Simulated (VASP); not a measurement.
Ir: relaxation of the atoms with LDA

Ir, a slab with vacuum:

```
Ir
1.0
     2.69465    0.00000    0.00000
    -1.34733    2.33364    0.00000
     0.00000    0.00000   18.40035
Ir
3
Direct
  0.66667 0.33333 0.38043
  0.33333 0.66667 0.50000
  0.00000 0.00000 0.61957
```

| Item | Value |
| --- | --- |
| Program | VASP 6.6.1 |
| Task | relaxation of the atoms |
| Functional | LDA |
| Potentials or basis | VASP PAW LDA potentials, release 64 (Ir) |
| Cutoff | 520 eV |
| k mesh | 12 × 12 × 1 |
| Occupations | gaussian, width 0.1 eV |
| Spin | no spin polarisation |
| Dipole correction | yes |
| Atoms held fixed (from 0) | [0] |
| Further INCAR settings | ALGO = Normal; EDIFF = 1e-07; IBRION = 2; EDIFFG = -0.03; NSW = 70 |

- Energy gained by relaxing: 12.0 meV/atom
- Ionic steps: 5

Step by step:
```tsv
step	energy change (eV)	largest force on free atoms (eV/Å)	pressure (GPa)
1	0.0000	0.6578	-5.25
2	-0.0158	0.3272	-4.58
3	-0.0203	0.5766	-3.93
4	-0.0313	0.3300	-3.49
5	-0.0361	0.0010	-2.91
```

Final structure:
```
Ir
1.0
     2.69465    0.00000    0.00000
    -1.34733    2.33364    0.00000
     0.00000    0.00000   18.40035
Ir
3
Cartesian
  1.3473 0.7779 7.0000
  0.0000 1.5558 9.1472
  0.0000 0.0000 11.2945
```

Levels at points of the mesh, in eV from the Fermi level:
```csv
k point,band 11,band 12,band 13,band 14,band 15,band 16
"(0.00, 0.00, 0.00)",-3.03,-1.24,-1.16,-1.16,-0.35,-0.35
"(0.50, 0.00, 0.00)",0.38,0.58,0.96,1.03,1.60,1.69
```

It took 3.3 min on 1 thread of Intel(R) Xeon(R) Platinum 8259CL CPU @ 2.50GHz (Skylake/Cascade Lake), with other jobs on the host, peak memory 0.21 GiB.

Caveat: spin-orbit coupling is left out, which moves the levels of the heavy elements.
